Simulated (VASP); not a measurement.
# RbCl (Fm-3m): thermal expansion

How fast does RbCl expand on heating, by the quasi-harmonic approximation? The start is a cell from a database of measured crystal structures.

Method: PBEsol; plane waves and PAW (Rb_sv, Cl), in VASP 6.6.1.

The database entry behind the starting cell differs from later determinations by our own check (about 0.5 % short), so it need not match the best structure at ambient conditions.

## (1) The structure

It takes space group Fm-3m (No. 225, cubic). The conventional cell has a = 6.548 Å, b = 6.548 Å, c = 6.548 Å, α = 90.00°, β = 90.00°, γ = 90.00°. Rb has 6 Cl at 3.27 Å nearest. Nearest to Cl lie 6 Rb at 3.27 Å. Farther neighbours and most contacts between anions are not listed.

Structure file:

```cif
data_structure
_symmetry_space_group_name_H-M 'Fm-3m'
_symmetry_Int_Tables_number 225
_cell_length_a 6.5480
_cell_length_b 6.5480
_cell_length_c 6.5480
_cell_angle_alpha 90.000
_cell_angle_beta 90.000
_cell_angle_gamma 90.000
_cell_volume 280.75
loop_
_atom_site_label
_atom_site_type_symbol
_atom_site_symmetry_multiplicity
_atom_site_Wyckoff_symbol
_atom_site_fract_x
_atom_site_fract_y
_atom_site_fract_z
_atom_site_occupancy
Rb1 Rb 4 a 0.00000 0.00000 0.00000 1
Cl1 Cl 4 b 0.50000 0.00000 0.00000 1
```

## (2) Relaxation

The series of volumes is laid round the static minimum, so the cell is relaxed first.

INCAR

```
SYSTEM = RbCl
PREC = Accurate
ENCUT = 400
EDIFF = 1E-07
NELM = 100
ISMEAR = 0
SIGMA = 0.05
LREAL = .FALSE.
ALGO = Normal
GGA = PS
NBANDS = 14
LORBIT = 11
LWAVE = .FALSE.
LCHARG = .FALSE.
KPAR = 12
IBRION = 2
NSW = 50
ISIF = 3
EDIFFG = -0.003
```

POSCAR

```
RbCl
1.0
    0.0000000000      3.2740000000      3.2740000000
    3.2740000000      0.0000000000      3.2740000000
    3.2740000000      3.2740000000      0.0000000000
Rb Cl
1 1
Direct
    0.0000000000      0.0000000000      0.0000000000
    0.5000000000      0.5000000000      0.5000000000
```

KPOINTS

```
Automatic mesh
0
Gamma
9 9 9
0 0 0
```

PAW data sets: Rb_sv and Cl (PBE family, release 64).

On the command line:

```sh
mpirun -np 12 vasp_std
```

What it wrote:

```text
[banner, memory and clock lines left out]
running   12 mpi-ranks, on    1 nodes
 distrk:  each k-point on    1 cores,   12 groups
 distr:  one band on    1 cores,    1 groups

 POSCAR found type information on POSCAR RbCl
 POSCAR found :  2 types and       2 ions
|                                                                             |
|           W    W    AA    RRRRR   N    N  II  N    N   GGGG   !!!           |
|           W    W   A  A   R    R  NN   N  II  NN   N  G    G  !!!           |
|           W    W  A    A  R    R  N N  N  II  N N  N  G       !!!           |
|           W WW W  AAAAAA  RRRRR   N  N N  II  N  N N  G  GGG   !            |
|           WW  WW  A    A  R   R   N   NN  II  N   NN  G    G                |
|           W    W  A    A  R    R  N    N  II  N    N   GGGG   !!!           |
|                                                                             |
|     For optimal performance we recommend to set                             |
|       NCORE = 2 up to number-of-cores-per-socket                            |
|     NCORE specifies how many cores store one orbital (NPAR=cpu/NCORE).      |
|     This setting can greatly improve the performance of VASP for DFT.       |
|     The default, NCORE=1 might be grossly inefficient on modern             |
|     multi-core architectures or massively parallel machines. Do your        |
|     Unfortunately you need to use the default for GW and RPA                |
|     calculations (for HF NCORE is supported but not extensively tested      |
|     yet).                                                                   |
|                                                                             |

|                                                                             |
|               ----> ADVICE to this user running VASP <----                  |
|                                                                             |
|     You enforced a specific xc type in the INCAR file but a different       |
|     [... a line on the potential file left out ...]
|     I HOPE YOU KNOW WHAT YOU ARE DOING!                                     |
|                                                                             |

 LDA part: xc-table for (Slater+PW92), standard interpolation
 POSCAR, INCAR and KPOINTS ok, starting setup
 FFT: planning ... GRIDC
 FFT: planning ... GRID_SOFT
 FFT: planning ... GRID
 WAVECAR not read
 entering main loop
       N       E                     dE             d eps       ncg     rms          rms(c)
DAV:   1     0.757437836856E+02    0.75744E+02   -0.59628E+03   980   0.808E+02
DAV:   2    -0.191026293708E+01   -0.77654E+02   -0.70422E+02  1428   0.163E+02
DAV:   3    -0.709078892865E+01   -0.51805E+01   -0.51445E+01  1268   0.435E+01
DAV:   4    -0.719907272262E+01   -0.10828E+00   -0.10826E+00  1400   0.684E+00
DAV:   5    -0.720066416540E+01   -0.15914E-02   -0.15914E-02  1294   0.732E-01    0.301E+00
DAV:   6    -0.690073373680E+01    0.29993E+00   -0.45105E-01  1196   0.348E+00    0.226E+00
DAV:   7    -0.688202505527E+01    0.18709E-01   -0.10346E-01  1280   0.179E+00    0.131E+00
DAV:   8    -0.689374528621E+01   -0.11720E-01   -0.15457E-02  1146   0.797E-01    0.154E-01
DAV:   9    -0.689499789716E+01   -0.12526E-02   -0.17483E-03  1298   0.227E-01    0.861E-02
DAV:  10    -0.689547460074E+01   -0.47670E-03   -0.42793E-04   998   0.131E-01    0.142E-02
DAV:  11    -0.689549919912E+01   -0.24598E-04   -0.31603E-05  1196   0.356E-02    0.107E-02
DAV:  12    -0.689550586099E+01   -0.66619E-05   -0.21643E-05  1010   0.259E-02    0.440E-03
DAV:  13    -0.689550568472E+01    0.17627E-06   -0.49426E-07  1336   0.473E-03    0.153E-03
DAV:  14    -0.689550568754E+01   -0.28153E-08   -0.21138E-07  1004   0.290E-03
   1 F= -.68955057E+01 E0= -.68955057E+01  d E =-.689551E+01
 curvature:   0.00 expect dE= 0.000E+00 dE for cont linesearch  0.000E+00
 trial: gam= 0.00000 g(F)=  0.901E-61 g(S)=  0.219E-05 ort = 0.000E+00 (trialstep = 0.100E+01)
 search vector abs. value=  0.219E-05
 reached required accuracy - stopping structural energy minimisation
```

Run time: 3.8 s. Hardware: 12 MPI ranks of Intel Xeon 6975P-C (Granite Rapids), shared host; peak memory 2.1 GiB.

Lines that name or quote the potential files are left out of all logs, and their timing lines are given in words.

From OUTCAR (step 2):

```text
ion  position               nearest neighbor table
   1  0.000  0.000  0.000-   2 3.27   2 3.27   2 3.27   2 3.27   2 3.27   2 3.27
   2  0.500  0.500  0.500-   1 3.27   1 3.27   1 3.27   1 3.27   1 3.27   1 3.27

  LATTYP: Found a face centered cubic cell.
 ALAT       =     6.5480000000

 Subroutine GETGRP returns: Found 48 space group operations
 (whereof 48 operations were pure point group operations)

The static configuration has the point symmetry O_h .

 Found     35 irreducible k-points:

   k-points           NKPTS =     35   k-points in BZ     NKDIM =     35   number of bands    NBANDS=     14

   dimension x,y,z NGX =    30 NGY =   30 NGZ =   30
   dimension x,y,z NGXF=    60 NGYF=   60 NGZF=   60

   ENCUT  =  400.0 eV  29.40 Ry    5.42 a.u.   7.55  7.55  7.55*2*pi/ulx,y,z

   NELECT =      16.0000    total number of electrons

 k-points in reciprocal lattice and weights: Automatic mesh
   0.00000000  0.00000000  0.00000000       0.001
   0.11111111  0.00000000  0.00000000       0.011
   0.22222222  0.00000000  0.00000000       0.011
   0.33333333  0.00000000  0.00000000       0.011
   0.44444444  0.00000000  0.00000000       0.011
   0.11111111  0.11111111  0.00000000       0.008
   0.22222222  0.11111111  0.00000000       0.033
   0.33333333  0.11111111  0.00000000       0.033
   0.44444444  0.11111111  0.00000000       0.033
[...]
-0.33333333  0.44444444  0.11111111       0.033
  -0.33333333  0.44444444  0.22222222       0.033

 average (electrostatic) potential at core
       1 -37.8538       2 -94.4501

 E-fermi :  -1.5880

 k-point     1 :       0.0000    0.0000    0.0000
  band No.  band energies     occupation
    ...
      4      -9.7947      2.00000
      5      -9.7947      2.00000
      6      -1.8936      2.00000
      7      -1.8936      2.00000
      8      -1.8936      2.00000
      9       2.9936      0.00000
     10       6.0189      0.00000
     11       6.0189      0.00000
     12       6.0189      0.00000
     13       7.0099      0.00000
    ...

 k-point     2 :       0.1111    0.0000    0.0000
  band No.  band energies     occupation
    ...
      4      -9.7962      2.00000
      5      -9.7910      2.00000
      6      -2.0274      2.00000
      7      -1.9391      2.00000
      8      -1.9391      2.00000
      9       3.2923      0.00000
     10       5.9142      0.00000
     11       6.1771      0.00000
     12       6.1771      0.00000
     13       7.2012      0.00000
    ...

 k-point     3 :       0.2222    0.0000    0.0000
  band No.  band energies     occupation
    ...
      4      -9.8001      2.00000
      5      -9.7818      2.00000
      6      -2.3253      2.00000
      7      -2.0503      2.00000
      8      -2.0503      2.00000
      9       4.0553      0.00000
     10       5.7882      0.00000
     11       6.6378      0.00000
     12       6.6378      0.00000
     13       7.7354      0.00000
    ...

  Total       -0.0055033     -0.0055033     -0.0055033      0.0000000      0.0000000     -0.0000000
  in kB       -0.1256236     -0.1256236     -0.1256236      0.0000000      0.0000000     -0.0000000
  external PRESSURE =      -0.1256236 kB  Pullay stress =       0.0000000 kB

  energy-cutoff  :      400.00
  volume of cell :       70.19
      direct lattice vectors                 reciprocal lattice vectors
     0.000000000  3.274000000  3.274000000    -0.152718387  0.152718387  0.152718387
     3.274000000  0.000000000  3.274000000     0.152718387 -0.152718387  0.152718387
     3.274000000  3.274000000  0.000000000     0.152718387  0.152718387 -0.152718387

 POSITION                                       TOTAL-FORCE (eV/Angst)
 -----------------------------------------------------------------------------------
      0.00000      0.00000      0.00000         0.000000     -0.000000      0.000000
      3.27400      3.27400      3.27400        -0.000000      0.000000     -0.000000
 -----------------------------------------------------------------------------------
    total drift:                                0.000000      0.000000      0.000000

  FREE ENERGIE OF THE ION-ELECTRON SYSTEM (eV)
  ---------------------------------------------------
  free  energy   TOTEN  =        -6.8955056875 eV

  energy  without entropy=       -6.8955056875  energy(sigma->0) =       -6.89550569

 reached required accuracy - stopping structural energy minimisation

 total charge
# of ion       s       p       d       tot
------------------------------------------
    1        1.938   5.356   0.024   7.318
    2        1.579   3.534   0.000   5.113
--------------------------------------------------
tot          3.517   8.891   0.024  12.431

[... 3 further parts left out ...]
```

CONTCAR:

```
RbCl
   1.00000000000000
     0.0000000000000000    3.2740000000000000    3.2740000000000000
     3.2740000000000000    0.0000000000000000    3.2740000000000000
     3.2740000000000000    3.2740000000000000    0.0000000000000000
  Rb              Cl
     1     1
Direct
     0.0000000000000000    0.0000000000000000    0.0000000000000000
     0.5000000000000000    0.5000000000000000    0.5000000000000000
```

The gap is read on the k-mesh alone, so it is an upper bound where the band edges lie off the mesh. The PAW data sets were made with PBE, which is usual practice but a small mismatch for other functionals. The run keeps the 48 symmetry operations of its start, so it cannot find a distortion of lower symmetry.

Little changed from the start: no atom moved by 0.005 Å and no cell edge by 0.1 %.

This step gave:

```yaml
scf_cycles: 14
electrons: 16
bands: 14
irreducible_k_points: 35
symmetry_operations: 48
free_energy_toten: -6.896 eV
fermi_energy: -1.588 eV
pressure: -0.01256 GPa
metallic: no
valence_top_at_k: 0, 0, 0
conduction_bottom_at_k: 0, 0, 0
least_direct_gap_at_k: 0, 0, 0
gap_on_the_k_mesh: 4.887 eV
least_direct_gap_on_the_k_mesh: 4.887 eV
```

## (3) Second relaxation

A second run rebuilds the plane-wave basis for the relaxed cell; where the first run showed a metal, it also takes Methfessel-Paxton smearing.

INCAR is that of step 2.

POSCAR is that of step 2.

KPOINTS is that of step 2.

On the command line:

```sh
mpirun -np 12 vasp_std
```

What it wrote:

```text
[banner, memory and clock lines left out]
running   12 mpi-ranks, on    1 nodes
 distrk:  each k-point on    1 cores,   12 groups
 distr:  one band on    1 cores,    1 groups

 POSCAR found type information on POSCAR RbCl
 POSCAR found :  2 types and       2 ions
 [... a notice as in an earlier step ...]

 [... a notice as in an earlier step ...]

 LDA part: xc-table for (Slater+PW92), standard interpolation
 POSCAR, INCAR and KPOINTS ok, starting setup
 FFT: planning ... GRIDC
 FFT: planning ... GRID_SOFT
 FFT: planning ... GRID
 WAVECAR not read
 entering main loop
       N       E                     dE             d eps       ncg     rms          rms(c)
[... 14 cycles as in an earlier step ...]
   1 F= -.68955057E+01 E0= -.68955057E+01  d E =-.689551E+01
 curvature:   0.00 expect dE= 0.000E+00 dE for cont linesearch  0.000E+00
 trial: gam= 0.00000 g(F)=  0.901E-61 g(S)=  0.219E-05 ort = 0.000E+00 (trialstep = 0.100E+01)
 search vector abs. value=  0.219E-05
 reached required accuracy - stopping structural energy minimisation
```

Wall time 3.8 s (12 MPI ranks); peak memory 2.1 GiB; 33 s of CPU time.

Parts of OUTCAR (step 3):

```text
The static configuration has the point symmetry O_h .

 Found     35 irreducible k-points:

   NELECT =      16.0000    total number of electrons

 E-fermi :  -1.5880

[... 21 parts as in an earlier step ...]
```

CONTCAR:

```
RbCl
   1.00000000000000
     0.0000000000000000    3.2740000000000000    3.2740000000000000
     3.2740000000000000    0.0000000000000000    3.2740000000000000
     3.2740000000000000    3.2740000000000000    0.0000000000000000
  Rb              Cl
     1     1
Direct
     0.0000000000000000    0.0000000000000000    0.0000000000000000
     0.5000000000000000    0.5000000000000000    0.5000000000000000
```

Little changed from the start: no atom moved by 0.005 Å and no cell edge by 0.1 %.

## (4) Static energy at fixed volume, volume scale 1

Each volume needs its static energy, with shape and atoms relaxed at that volume.

INCAR, as its differences from that of step 3:

```diff
@@ -3,3 +3,3 @@
 ENCUT = 400
-EDIFF = 1E-07
+EDIFF = 1E-08
 NELM = 100
@@ -16,4 +16,4 @@
 IBRION = 2
-NSW = 50
-ISIF = 3
-EDIFFG = -0.003
+NSW = 30
+ISIF = 4
+EDIFFG = -0.002
```

POSCAR is that of step 3.

KPOINTS is that of step 3.

On the command line:

```sh
mpirun -np 12 vasp_std
```

What it wrote:

```text
[... set-up lines as in an earlier step ...]
 entering main loop
       N       E                     dE             d eps       ncg     rms          rms(c)
[... 13 cycles as in an earlier step ...]
DAV:  14    -0.689550568757E+01   -0.28435E-08   -0.21166E-07  1028   0.290E-03    0.376E-04
DAV:  15    -0.689550564230E+01    0.45262E-07   -0.13650E-08   972   0.817E-04    0.226E-04
DAV:  16    -0.689550564437E+01   -0.20616E-08   -0.12121E-09   622   0.266E-04
   1 F= -.68955056E+01 E0= -.68955056E+01  d E =-.689551E+01
 curvature:   0.00 expect dE= 0.000E+00 dE for cont linesearch  0.000E+00
 trial: gam= 0.00000 g(F)=  0.147E-64 g(S)=  0.229E-33 ort = 0.000E+00 (trialstep = 0.100E+01)
 search vector abs. value=  0.100E-09
 reached required accuracy - stopping structural energy minimisation
```

Run time: 4 s. Hardware: 12 MPI ranks; peak memory 2.1 GiB.

From OUTCAR (step 4):

```text
The static configuration has the point symmetry O_h .

 Found     35 irreducible k-points:

   NELECT =      16.0000    total number of electrons

 E-fermi :  -1.5881

 k-point     1 :       0.0000    0.0000    0.0000
  band No.  band energies     occupation
    ...
      4      -9.7948      2.00000
      5      -9.7948      2.00000
      6      -1.8936      2.00000
      7      -1.8936      2.00000
      8      -1.8936      2.00000
      9       2.9935      0.00000
     10       6.0189      0.00000
     11       6.0189      0.00000
     12       6.0189      0.00000
     13       7.0099      0.00000
    ...

 k-point     2 :       0.1111    0.0000    0.0000
  band No.  band energies     occupation
    ...
      4      -9.7963      2.00000
      5      -9.7911      2.00000
      6      -2.0274      2.00000
      7      -1.9391      2.00000
      8      -1.9391      2.00000
      9       3.2923      0.00000
     10       5.9142      0.00000
     11       6.1771      0.00000
     12       6.1771      0.00000
     13       7.2012      0.00000
    ...

  Total       -0.0046110     -0.0046110     -0.0046110      0.0000000      0.0000000     -0.0000000
  in kB       -0.1052533     -0.1052533     -0.1052533      0.0000000      0.0000000     -0.0000000
  external PRESSURE =      -0.1052533 kB  Pullay stress =       0.0000000 kB

 POSITION                                       TOTAL-FORCE (eV/Angst)
 -----------------------------------------------------------------------------------
      0.00000      0.00000      0.00000         0.000000      0.000000     -0.000000
      3.27400      3.27400      3.27400         0.000000      0.000000      0.000000
 -----------------------------------------------------------------------------------
    total drift:                                0.000000      0.000000      0.000000

  FREE ENERGIE OF THE ION-ELECTRON SYSTEM (eV)
  ---------------------------------------------------
  free  energy   TOTEN  =        -6.8955056444 eV

  energy  without entropy=       -6.8955056444  energy(sigma->0) =       -6.89550564

[... 10 parts as in an earlier step ...]

[... 5 further parts left out ...]
```

CONTCAR:

```
RbCl
   1.00000000000000
     0.0000000000000000    3.2740000000000000    3.2740000000000000
     3.2740000000000000    0.0000000000000000    3.2740000000000000
     3.2740000000000000    3.2740000000000000    0.0000000000000000
  Rb              Cl
     1     1
Direct
     0.0000000000000000    0.0000000000000000    0.0000000000000000
     0.5000000000000000    0.5000000000000000    0.5000000000000000
```

Little changed from the start: no atom moved by 0.005 Å and no cell edge by 0.1 %.

This step gave:

| Quantity | Value |
| --- | --- |
| SCF cycles | 16 |
| pressure | -0.01053 GPa |

(Part 1 of 5 ends here.)

[Lines on the potential files, build, host, timing and source positions are cut from VASP's logs without a mark.]

[Logs are printed without paths, hosts, clocks, repeated set-up lines and the standing remarks that a program may print on its own settings, such as how far it seeks lower states.]

[Hosts, paths, dates, database ids (printed as entryN), source tags and the programs' standing remarks are cut or masked in the printed files.]

[In band tables of VASP the shares of atoms and orbitals are scaled to a sum of 1 inside the atoms' spheres.]
